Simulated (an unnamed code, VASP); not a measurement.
# Te2Pt (Moncheite): VASP beside the unnamed code

Aim: how closely do two programs agree when they are given the same cell, functional and k mesh? The cell is taken from a series of runs on this material, whose earlier steps may have relaxed, scaled, displaced or heated it; both programs get it as it stands.

Program: the unnamed code. Level of theory: plane waves, with VASP 6.6.1 beside it; PBEsol. Results are calculated unless marked as measured.

### Step 1. Set-up

Symmetry: P-3m1, No. 164, trigonal system. Conventional cell: a = 4.038 Å, b = 4.038 Å, c = 5.176 Å, α = 90.00°, β = 90.00°, γ = 120.00°. Nearest to Te lie 3 Pt at 2.69 Å. Nearest to Pt lie 6 Te at 2.69 Å. Farther neighbours and most contacts between anions are not listed.

Coordinates:

```cif
data_structure
_symmetry_space_group_name_H-M 'P 1'
_symmetry_Int_Tables_number 1
_cell_length_a 4.0378
_cell_length_b 4.0378
_cell_length_c 5.1764
_cell_angle_alpha 90.000
_cell_angle_beta 90.000
_cell_angle_gamma 120.000
_cell_volume 73.09
loop_
_atom_site_label
_atom_site_type_symbol
_atom_site_fract_x
_atom_site_fract_y
_atom_site_fract_z
_atom_site_occupancy
Te1 Te 0.33333 0.66667 0.26099 1
Te2 Te 0.66667 0.33333 0.73901 1
Pt3 Pt 0.00000 0.00000 0.00000 1
```

### Step 2. VASP: relaxation of cell and atoms, PBEsol

The relaxed volume is the usual yardstick between codes: in a stiff, nearly cubic crystal its relative difference is about their pressure difference at one cell divided by the bulk modulus.

Lines of VASP's logs that name or quote its potential files are left out.

The input, INCAR:

```
SYSTEM = Te2Pt
PREC = Accurate
ENCUT = 500
EDIFF = 1E-07
NELM = 120
ISMEAR = 0
SIGMA = 0.1
LREAL = .FALSE.
ALGO = Normal
GGA = PS
NBANDS = 17
LASPH = .TRUE.
LORBIT = 11
LWAVE = .FALSE.
LCHARG = .FALSE.
ISIF = 3
IBRION = 2
NSW = 80
EDIFFG = -0.005
GGA_COMPAT = .FALSE.
NELMIN = 4
KPAR = 2
```

The input, POSCAR:

```
Te2Pt
1.0
    4.0378290000      0.0000000000      0.0000000000
   -2.0189150000      3.4968630000      0.0000000000
    0.0000000000      0.0000000000      5.1764390000
Te Pt
2 1
Direct
    0.3333334159      0.6666666667      0.2609859790
    0.6666668318      0.3333333333      0.7390140210
    0.0000000000      0.0000000000      0.0000000000
```

The input, KPOINTS:

```
Automatic mesh
0
Gamma
15 15 10
0 0 0
```

PAW data sets: Te and Pt (PBE family, release 64).

Started as:

```bash
$ mpirun -np 2 vasp_std
```

Numbers of over 12 decimals in the logs are rounded to 6 here.

Log:

```text
[banner, memory and clock lines left out]
running    2 mpi-ranks, on    1 nodes
 distrk:  each k-point on    1 cores,    2 groups
 distr:  one band on    1 cores,    1 groups

 POSCAR found type information on POSCAR TePt
 POSCAR found :  2 types and       3 ions
|                                                                             |
|               ----> ADVICE to this user running VASP <----                  |
|                                                                             |
|     You enforced a specific xc type in the INCAR file but a different       |
|     [... a line on the potential file left out ...]
|     I HOPE YOU KNOW WHAT YOU ARE DOING!                                     |
|                                                                             |

 LDA part: xc-table for (Slater+PW92), standard interpolation
 POSCAR, INCAR and KPOINTS ok, starting setup
 FFT: planning ... GRIDC
 FFT: planning ... GRID_SOFT
 FFT: planning ... GRID
 WAVECAR not read
 entering main loop
       N       E                     dE             d eps       ncg     rms          rms(c)
DAV:   1     0.991296201830E+02    0.99130E+02   -0.91374E+03  8180   0.107E+03
DAV:   2    -0.114815540336E+02   -0.11061E+03   -0.10735E+03 10247   0.196E+02
DAV:   3    -0.156775984734E+02   -0.41960E+01   -0.41445E+01  9711   0.391E+01
DAV:   4    -0.157316350433E+02   -0.54037E-01   -0.54013E-01 10638   0.478E+00
DAV:   5    -0.157327118326E+02   -0.10768E-02   -0.10768E-02 10233   0.596E-01    0.136E+01
DAV:   6    -0.154210660589E+02    0.31165E+00   -0.25609E+00  8427   0.135E+01    0.898E+00
DAV:   7    -0.152972719321E+02    0.12379E+00   -0.60398E-01  8329   0.751E+00    0.392E+00
DAV:   8    -0.152662208179E+02    0.31051E-01   -0.77084E-02  8923   0.220E+00    0.103E+00
DAV:   9    -0.152646019497E+02    0.16189E-02   -0.76746E-03  9085   0.713E-01    0.491E-01
DAV:  10    -0.152645512779E+02    0.50672E-04   -0.11147E-03  9269   0.221E-01    0.782E-02
DAV:  11    -0.152645231513E+02    0.28127E-04   -0.16835E-04  9192   0.968E-02    0.434E-02
DAV:  12    -0.152645229157E+02    0.23559E-06   -0.11281E-05  9920   0.212E-02    0.286E-02
DAV:  13    -0.152645227694E+02    0.14623E-06   -0.18574E-06  8758   0.878E-03    0.697E-03
DAV:  14    -0.152645221002E+02    0.66927E-06   -0.19242E-06  8797   0.116E-02    0.198E-03
DAV:  15    -0.152645221262E+02   -0.26027E-07   -0.10357E-07  4413   0.206E-03
   1 F= -.15264522E+02 E0= -.15260839E+02  d E =-.152645E+02
[... from here on, the cycles between the ionic steps are left out ...]
   2 F= -.15264843E+02 E0= -.15261186E+02  d E =-.321301E-03
   3 F= -.15264875E+02 E0= -.15261228E+02  d E =-.352734E-03
   4 F= -.15265059E+02 E0= -.15261425E+02  d E =-.184371E-03
   5 F= -.15265181E+02 E0= -.15261558E+02  d E =-.306108E-03
   6 F= -.15265245E+02 E0= -.15261647E+02  d E =-.370047E-03
   7 F= -.15265251E+02 E0= -.15261648E+02  d E =-.376447E-03
   8 F= -.15265279E+02 E0= -.15261677E+02  d E =-.275019E-04
   9 F= -.15265333E+02 E0= -.15261738E+02  d E =-.812112E-04
  10 F= -.15265310E+02 E0= -.15261732E+02  d E =-.582505E-04
 curvature:   1.36 expect dE= 0.340E-04 dE for cont linesearch  0.292E-04
 ZBRENT: bracketing found
 ZBRENT: interpolating
 opt :   2.5498  next Energy=   -15.265347 (dE=-0.952E-04)
 bond charge predicted
       N       E                     dE             d eps       ncg     rms          rms(c)
DAV:   1    -0.152654553490E+02   -0.14576E-03   -0.56362E-03  8278   0.512E-01    0.727E-02
DAV:   2    -0.152653748523E+02    0.80497E-04   -0.71274E-04  8564   0.241E-01    0.430E-02
DAV:   3    -0.152653494399E+02    0.25412E-04   -0.67685E-05  9397   0.775E-02    0.170E-02
DAV:   4    -0.152653448830E+02    0.45569E-05   -0.14656E-05  9016   0.190E-02    0.890E-03
DAV:   5    -0.152653440829E+02    0.80010E-06   -0.27045E-06  9420   0.111E-02    0.119E-02
DAV:   6    -0.152653441799E+02   -0.96994E-07   -0.37579E-07  8565   0.443E-03
  11 F= -.15265344E+02 E0= -.15261756E+02  d E =-.928730E-04
 curvature:  -0.65 expect dE=-0.216E-06 dE for cont linesearch -0.548E-07
 trial: gam= 0.00000 g(F)=  0.228E-07 g(S)=  0.310E-06 ort =-0.279E-05 (trialstep = 0.830E+00)
 search vector abs. value=  0.333E-06
 reached required accuracy - stopping structural energy minimisation
```

From OUTCAR (step 2):

```text
ion  position               nearest neighbor table
   1  0.333  0.667  0.261-   3 2.69   3 2.69   3 2.69   2 3.40   2 3.40   2 3.40   2 3.57   2 3.57
                             2 3.57
   2  0.667  0.333  0.739-   3 2.69   3 2.69   3 2.69   1 3.40   1 3.40   1 3.40   1 3.57   1 3.57
                             1 3.57
   3  0.000  0.000  0.000-   2 2.69   1 2.69   1 2.69   2 2.69   1 2.69   2 2.69

  LATTYP: Found a hexagonal cell.
 ALAT       =     4.0378290000
 C/A-ratio  =     1.2819856908

 Subroutine GETGRP returns: Found 12 space group operations
 (whereof 12 operations were pure point group operations)

The static configuration has the point symmetry D_3d.

 Found    238 irreducible k-points:

   k-points           NKPTS =    238   k-points in BZ     NKDIM =    238   number of bands    NBANDS=     17

   dimension x,y,z NGX =    30 NGY =   30 NGZ =   40
   dimension x,y,z NGXF=    60 NGYF=   60 NGZF=   80

   ENCUT  =  500.0 eV  36.75 Ry    6.06 a.u.   7.36  7.36  9.44*2*pi/ulx,y,z

   NELECT =      22.0000    total number of electrons

 k-points in reciprocal lattice and weights: Automatic mesh
   0.00000000  0.00000000  0.00000000       0.000
   0.06666667  0.00000000  0.00000000       0.003
   0.13333333 -0.00000000  0.00000000       0.003
   0.20000000  0.00000000  0.00000000       0.003
   0.26666667 -0.00000000  0.00000000       0.003
   0.33333333  0.00000000  0.00000000       0.003
   0.40000000  0.00000000  0.00000000       0.003
   0.46666667  0.00000000  0.00000000       0.003
   0.06666667  0.06666667  0.00000000       0.003
[...]
0.33333333  0.26666667  0.50000000       0.005
   0.33333333  0.33333333  0.50000000       0.001

 average (electrostatic) potential at core
       1 -86.3312       2 -86.3312       3 -65.8688

 E-fermi :   8.6656

 k-point     1 :       0.0000    0.0000    0.0000
  band No.  band energies     occupation
    ...
      6       4.9211      2.00000
      7       4.9211      2.00000
      8       6.0162      2.00000
      9       8.1767      2.00000
     10       8.1767      2.00000
     11       9.5701      0.00000
     12       9.5701      0.00000
     13      10.2777      0.00000
     14      11.1870      0.00000
     15      12.8330      0.00000
    ...

 k-point     2 :       0.0667    0.0000    0.0000
  band No.  band energies     occupation
    ...
      6       4.8814      2.00000
      7       4.8972      2.00000
      8       5.9580      2.00000
      9       7.7966      2.00000
     10       7.9989      2.00000
     11       9.2220      0.00000
     12       9.7243      0.00000
     13      10.4577      0.00000
     14      11.5738      0.00000
     15      13.0962      0.00000
    ...

 k-point     3 :       0.1333   -0.0000    0.0000
  band No.  band energies     occupation
    ...
      7       4.8344      2.00000
      8       5.7574      2.00000
      9       7.1053      2.00000
     10       7.6032      2.00000
     11       8.6646      1.01131
     12      10.0517      0.00000
     13      10.5553      0.00000
     14      12.2883      0.00000
     15      13.3764      0.00000
     16      14.5828      0.00000
    ...

  Total        0.0015126      0.0015126      0.0038348     -0.0000000      0.0000000     -0.0000000
  in kB        0.0333548      0.0333548      0.0845617     -0.0000000      0.0000000     -0.0000000
  external PRESSURE =       0.0504238 kB  Pullay stress =       0.0000000 kB

  energy-cutoff  :      500.00
  volume of cell :       72.66
      direct lattice vectors                 reciprocal lattice vectors
     4.042804242 -0.000000001  0.000000000     0.247353060  0.142809370 -0.000000000
    -2.021402622  3.501171688  0.000000000     0.000000000  0.285618670 -0.000000000
    -0.000000000  0.000000000  5.133079715    -0.000000000 -0.000000000  0.194814820

 POSITION                                       TOTAL-FORCE (eV/Angst)
 -----------------------------------------------------------------------------------
     -0.00000      2.33411      1.34706         0.000000     -0.000000     -0.000486
      2.02140      1.16706      3.78602        -0.000000      0.000000      0.000486
      0.00000      0.00000      0.00000        -0.000000     -0.000000      0.000000
 -----------------------------------------------------------------------------------
    total drift:                               -0.000248     -0.000000      0.000000

  FREE ENERGIE OF THE ION-ELECTRON SYSTEM (eV)
  ---------------------------------------------------
  free  energy   TOTEN  =       -15.2653441799 eV

  energy  without entropy=      -15.2581676163  energy(sigma->0) =      -15.26175590

 reached required accuracy - stopping structural energy minimisation

 total charge
# of ion       s       p       d       tot
------------------------------------------
    1        1.398   1.851   0.074   3.323
    2        1.398   1.851   0.074   3.323
    3        0.669   0.631   8.098   9.399
--------------------------------------------------
tot          3.465   4.334   8.246  16.045

[... 3 further parts left out ...]
```

### Step 3. The unnamed code: relaxation of cell and atoms, PBEsol

The unnamed code runs on its PAW soft_1 files.

The same cell, functional, mesh and smearing now go to the unnamed code.

The input, input.yaml:

```yaml
crystal:
  lattice:
    - [4.0378291648, 0.0, 0.0]
    - [-2.0189145824, 3.4968626329, 0.0]
    - [0.0, 0.0, 5.1764389563]
  atoms:
    - { symbol: Te, position: [0.3333333333, 0.6666666667, 0.2609859569] }
    - { symbol: Te, position: [0.6666666667, 0.3333333333, 0.7390140431] }
    - { symbol: Pt, position: [0.0, 0.0, 0.0] }
kpoints:
  mp_grid: { grid: [15, 15, 10] }
hamiltonian:
  xc: pbesol
  pseudopotentials: { kind: paw, paw: { folder: soft_1 }, xc_functional: pbe }
scf:
  occupations: { method: gaussian, width: 0.1 }
output:
  forces: true
  stress: true
  eigenvalues: true
basis:
  ecutwfc: 600.0
relax:
  adjacent_minimum: "off"
  f_tol: 0.005
  max_steps: 80
  cell: { stress_tol: 0.05 }
```

Started as:

```bash
$ dft run input.yaml --threads 4 --pin off --max-ram 8192MiB --backend cpu --events-out ev --progress --plain --runs-dir out
```

Log:

```text
Engine: dft, x86_64-unknown-linux-gnu
Pseudopotentials: kind: paw
Pseudopotential: Te, paw, valence charge 16, recommended cutoff 420 eV (normal), soft_1/Te.paw
Pseudopotential: Pt, paw, valence charge 18, recommended cutoff 420 eV (normal), soft_1/Pt.paw
Functional definition: PBEsol
  exchange = pbesol_x
  correlation = pbesol_c
Crystal: 3 atoms, lattice volume = 73.090 Å³
Basis set: ecut = 600 eV, 2409 PW (Γ), exchange–correlation on 72×72×90 points (8 copies of the dense FFT grid, shifted against one another)
Bands: 30, of which v1, the nominal top of the filled ones, is band 25 counted from 1 (24 counted from 0)
Symmetry: 12 space group operations
Space group: P-3m1 (ITA 164), of the structure as read, at distance tolerance 4.2e-5 Å
k-points: 238 of 2250
Non-local potential: Te, projectors of the file, l = 0: 2, l = 1: 2, l = 2: 2, l = 3: 1
Non-local potential: Pt, projectors of the file, l = 0: 3, l = 1: 2, l = 2: 2, l = 3: 1
PAW form: soft (Blöchl's): semilocal exchange-correlation on the pseudo side does not see the compensation charge
PAW frozen core: Te, regenerated for the run's functional, and the local potential with it (the file was generated under x = pbe(κ = 0.804, μ = 0.219515), c = pbe(β = 0.066725))
PAW frozen core: Pt, regenerated for the run's functional, and the local potential with it (the file was generated under x = pbe(κ = 0.804, μ = 0.219515), c = pbe(β = 0.066725))
PAW one-centre angular grid: Te, 590 points (default); XC on 64 Gauss nodes
PAW one-centre angular grid: Pt, 590 points (default); XC on 64 Gauss nodes
Initial density: superposition of atomic densities (chi_scale 0.1, normalization cell, long waves kept (reshape's long-wave potential 0.01 eV rms))
Initial wavefunctions: pseudopotential atomic-orbital guess
Functional: x = pbesol(κ = 0.804, μ = 0.123457), c = pbesol(β = 0.046)
SCF iter   1: F=—  HF=-26190.872946 eV  |F-HF|=—  |Δ(HF+E_count)|=         —  Δρ=7.90e-2  dr2=6.09e0  ethr=3.10e-3  ⟨swp⟩=7.8  Hψ=33611  notcnv=0
preconditioner: auto → Kerker (q_TF=auto, 2.561 Å⁻¹)  [metal: Δε(μ)=0.032 eV  Ē_g=8.764 eV  σ=0.100 eV  W_gap=0.18  n_scr=22 (ndim 8)  ℏωp=20.4 eV  f_vac=0.004  D(μ)=0.67/eV (n_scr^D=2)]
SCF iter   2: F=—  HF=-26190.034300 eV  |F-HF|=—  |Δ(HF+E_count)|=   8.39e-1  Δρ=3.65e-2  dr2=1.35e0  ethr=3.10e-3  ⟨swp⟩=2.1  Hψ=11376  notcnv=0  defer=152
SCF iter   3: F=—  HF=-26189.823492 eV  |F-HF|=—  |Δ(HF+E_count)|=   2.11e-1  Δρ=5.38e-3  dr2=1.61e-2  ethr=2.70e-3  ⟨swp⟩=2.0  Hψ=9644  notcnv=0  defer=153
SCF iter   4: F=—  HF=-26189.823299 eV  |F-HF|=—  |Δ(HF+E_count)|=   1.93e-4  Δρ=6.53e-4  dr2=4.46e-4  ethr=3.22e-5  ⟨swp⟩=2.1  Hψ=13374  notcnv=0  defer=149
SCF iter   5: F=—  HF=-26189.823297 eV  |F-HF|=—  |Δ(HF+E_count)|=   2.08e-6  Δρ=2.20e-4  dr2=6.21e-5  ethr=8.93e-7  ⟨swp⟩=3.0  Hψ=12817  notcnv=0  defer=149
[...]
SCF iter   1: F=—  HF=-26189.823928 eV  |F-HF|=—  |Δ(HF+E_count)|=         —  Δρ=3.05e-6  dr2=8.71e-10  ethr=1.43e-7  ⟨swp⟩=3.4  Hψ=51511  notcnv=0
eigensolver tolerance schedule: the retry pair's looser diagonalisation over-reported the residual by 82260.94 of it (diagonalisation noise at an unbounded share of the residual, at the tolerance the schedule requests for it); recorded, not acted on — ethr = c·dr2/N_el stays at c = 1.0e-1
preconditioner: auto → Kerker (q_TF=auto, 2.563 Å⁻¹)  [metal: Δε(μ)=0.005 eV  Ē_g=8.970 eV  σ=0.100 eV  W_gap=0.03  n_scr=22 (ndim 8)  ℏωp=20.4 eV  f_vac=0.009  D(μ)=1.43/eV (n_scr^D=8)]
SCF iter   2: F=—  HF=-26189.823930 eV  |F-HF|=—  |Δ(HF+E_count)|=   2.40e-6  Δρ=1.62e-6  dr2=2.34e-10  ethr=1.74e-12  ⟨swp⟩=4.0  Hψ=21438  notcnv=0
SCF iter   3: F=—  HF=-26189.823930 eV  |F-HF|=—  |Δ(HF+E_count)|=  7.06e-10  Δρ=8.28e-7  dr2=5.99e-11  ethr=1.00e-12  ⟨swp⟩=1.1  Hψ=7271  notcnv=0
SCF iter   4: F=-26189.823930 eV  HF=-26189.823930 eV  |F-HF|=1.09e-11  |Δ(HF+E_count)|=  2.73e-10  Δρ=7.54e-8  dr2=3.29e-12  ethr=1.00e-12  ⟨swp⟩=8.9  Hψ=39174  notcnv=0
SCF 5 converged in 4 iterations: F = -26189.823930 eV  dr2 = 3.29e-12
relax step   5: F+E_penalty+E_count = -26189.82393029 eV  Δ(F+E_penalty+E_count) = +1.449e-5 eV  max|allowed force component| = 2.315e-4 eV/Å  Δτ_max = 0.0000 Å  P = -0.007 GPa  Ω = 72.774 Å³  stress off target by 8.11e-3 GPa  SCF on the basis re-selected at this cell (its energy is not comparable with the rows above)  (4 SCF iters)
basis re-selected at this cell: Δ(F+E_penalty+E_count) = +1.449e-5 eV, ΔP = +0.000 GPa vs the last step (what re-selecting the basis moved, of the pressure what is left beyond the Pulay correction that the steps carried, after the strain that the cell walked since its last selection, with what the two solves' SCF thresholds leave and, on support functions, any second-order correction that the steps lacked; it is no m [...]
SCF converged after 4 iterations
Free energy (F): -26189.823930 eV
Harris-Foulkes:  -26189.823930 eV  (|F-HF|=1.09e-11)
Internal energy: -26189.816804 eV  (E = F + TS)
E sigma→0 (E₀):  -26189.820367 eV
Entropy (-TS):   -0.007126 eV (-2.375 meV/atom)
Fermi energy:    13.762369 eV
--- Per-component energies (eV) ---
  E_band       = -697.818978
  E_kinetic    = 944.243959
  E_local      = -5113.988453  (includes V_loc(G=0)·N_el)
  E_nonlocal   = 341.979155
  E_hartree    = 2358.703166
  E_xc         = -475.968830
  E_vxc        = -477.222919  (∫ρ·V_xc dr)
  E_paw        = -18531.734151  (= ΣΔE_a)
  E_vpaw       = -1110.237220  (= ΣTr[D̂ρ^β])
  E_aug_tail   = 0.000275  (compensation charges beyond the density's cutoff)
  E_ewald      = -5714.088577
  E_core_change = 1.036654  (= ΣΔE_core)
  E_smearing   = -0.007126  (= −TS)
  E_closure    = 0.000000  (closes the sum)
  Σ components = -26189.823930   (vs F -26189.823930, Δ=0.00e0)
--- Forces (eV/Å), atoms counted from 1 ---
  atom   1  Te    -0.00000000     0.00000000    -0.00023152
  atom   2  Te     0.00000000    -0.00000000     0.00023152
  atom   3  Pt     0.00000000     0.00000000     0.00000000
  max |Σ_I F_I| component: 0.00e0 eV/Å
--- Stress (GPa, compression-positive) ---
       -0.005977       0.000000      -0.000000
        0.000000      -0.005977       0.000000
       -0.000000       0.000000      -0.008111
  P = ⅓ Tr σ = -0.0067 GPa (-0.067 kbar)
--- Band table (eV; the first three rows and the last of 238) ---
  k-point 0: bands = [... 21 lower, 11.1116, 13.2709, 13.2709, 14.6708, 14.6708, 15.3578, 16.3022, 17.9268, ... 1 higher]
  k-point 1: bands = [... 21 lower, 11.1239, 13.1659, 13.1659, 14.8128, 14.8128, 15.0399, 16.3945, 18.1615, ... 1 higher]
  k-point 2: bands = [... 21 lower, 11.1619, 12.9425, 12.9425, 14.3291, 15.1456, 15.1456, 16.6720, 18.6279, ... 1 higher]
  k-point 237: bands = [... 21 lower, 9.7539, 10.2998, 11.0776, 11.0776, 16.3674, 16.3674, 19.6078, 20.5830, ... 1 higher]
--- Relaxed structure (4 steps of the walk, 3 accepted, 1 SCFs on fresh bases) ---
  F+E_penalty+E_count = -26189.82393029 eV   max|allowed force component| = 2.315e-4 eV/Å   (the final SCF, on the basis selected at the relaxed cell)
  cell:  # Å, volume = 72.7738 Å³
    - [4.044066, 0, -3.027794825962785e-18]
    - [-2.022033, 3.502264, 1.513897412981389e-18]
    - [-3.881589450424572e-18, 0, 5.138165]
  atoms:
    - { symbol: Te, position: [0.333333, 0.666667, 0.262008] }
    - { symbol: Te, position: [0.666667, 0.333333, 0.737992] }
    - { symbol: Pt, position: [0, 0, 0] }
```

Elapsed: 3 min, on 4 threads of Intel Xeon at 2.50GHz (Skylake/Cascade Lake), shared host; peak memory 0.95 GiB.

### Step 4. Side by side

Known differences besides the potentials themselves: the data sets hold 50 valence electrons in the unnamed code (on its PAW soft_1 files) and 22 in VASP; the cutoff is 600 eV in the unnamed code and 500 eV in VASP; the unnamed code makes its cores anew for this functional, VASP keeps those of its PBE data sets; the unnamed code adds a Pulay correction to the stress that steers its cell, VASP none. Total energies have different zeros and are not compared.

Compared:

| quantity | unnamed code | VASP | difference |
| --- | --- | --- | --- |
| volume (Å³) | 72.77 | 72.66 | +0.16 % |
| edge a after relaxation, in the typed setting (Å) | 4.044 | 4.043 | +0.03 % |
| edge c after relaxation, in the typed setting (Å) | 5.138 | 5.133 | +0.10 % |

### Step 5. What came out

```yaml
difference_in_volume_relaxation_of_cell_and_atoms_pbesol: 0.16 %
```

In words: The difference in volume is 0.16 % (relaxation of cell and atoms, PBEsol), within the 1.2 % picked in this series as the mark of a large difference, as far as the stopping tolerances let one tell. The data sets hold unlike numbers of valence electrons (50 in the unnamed code and 22 in VASP), so part of the differences may come from the potentials. How closely two codes agree says nothing of how well the functional describes the real material.

[Lines on the potential files, build, host, timing and source positions are cut from VASP's logs without a mark.]

[Logs are printed without paths, hosts, clocks, repeated set-up lines and the standing remarks that a program may print on its own settings, such as how far it seeks lower states.]

[Hosts, paths, dates, database ids (printed as entryN), source tags and the programs' standing remarks are cut or masked in the printed files.]

[VASP runs that did not converge can be left out without a line of their own.]
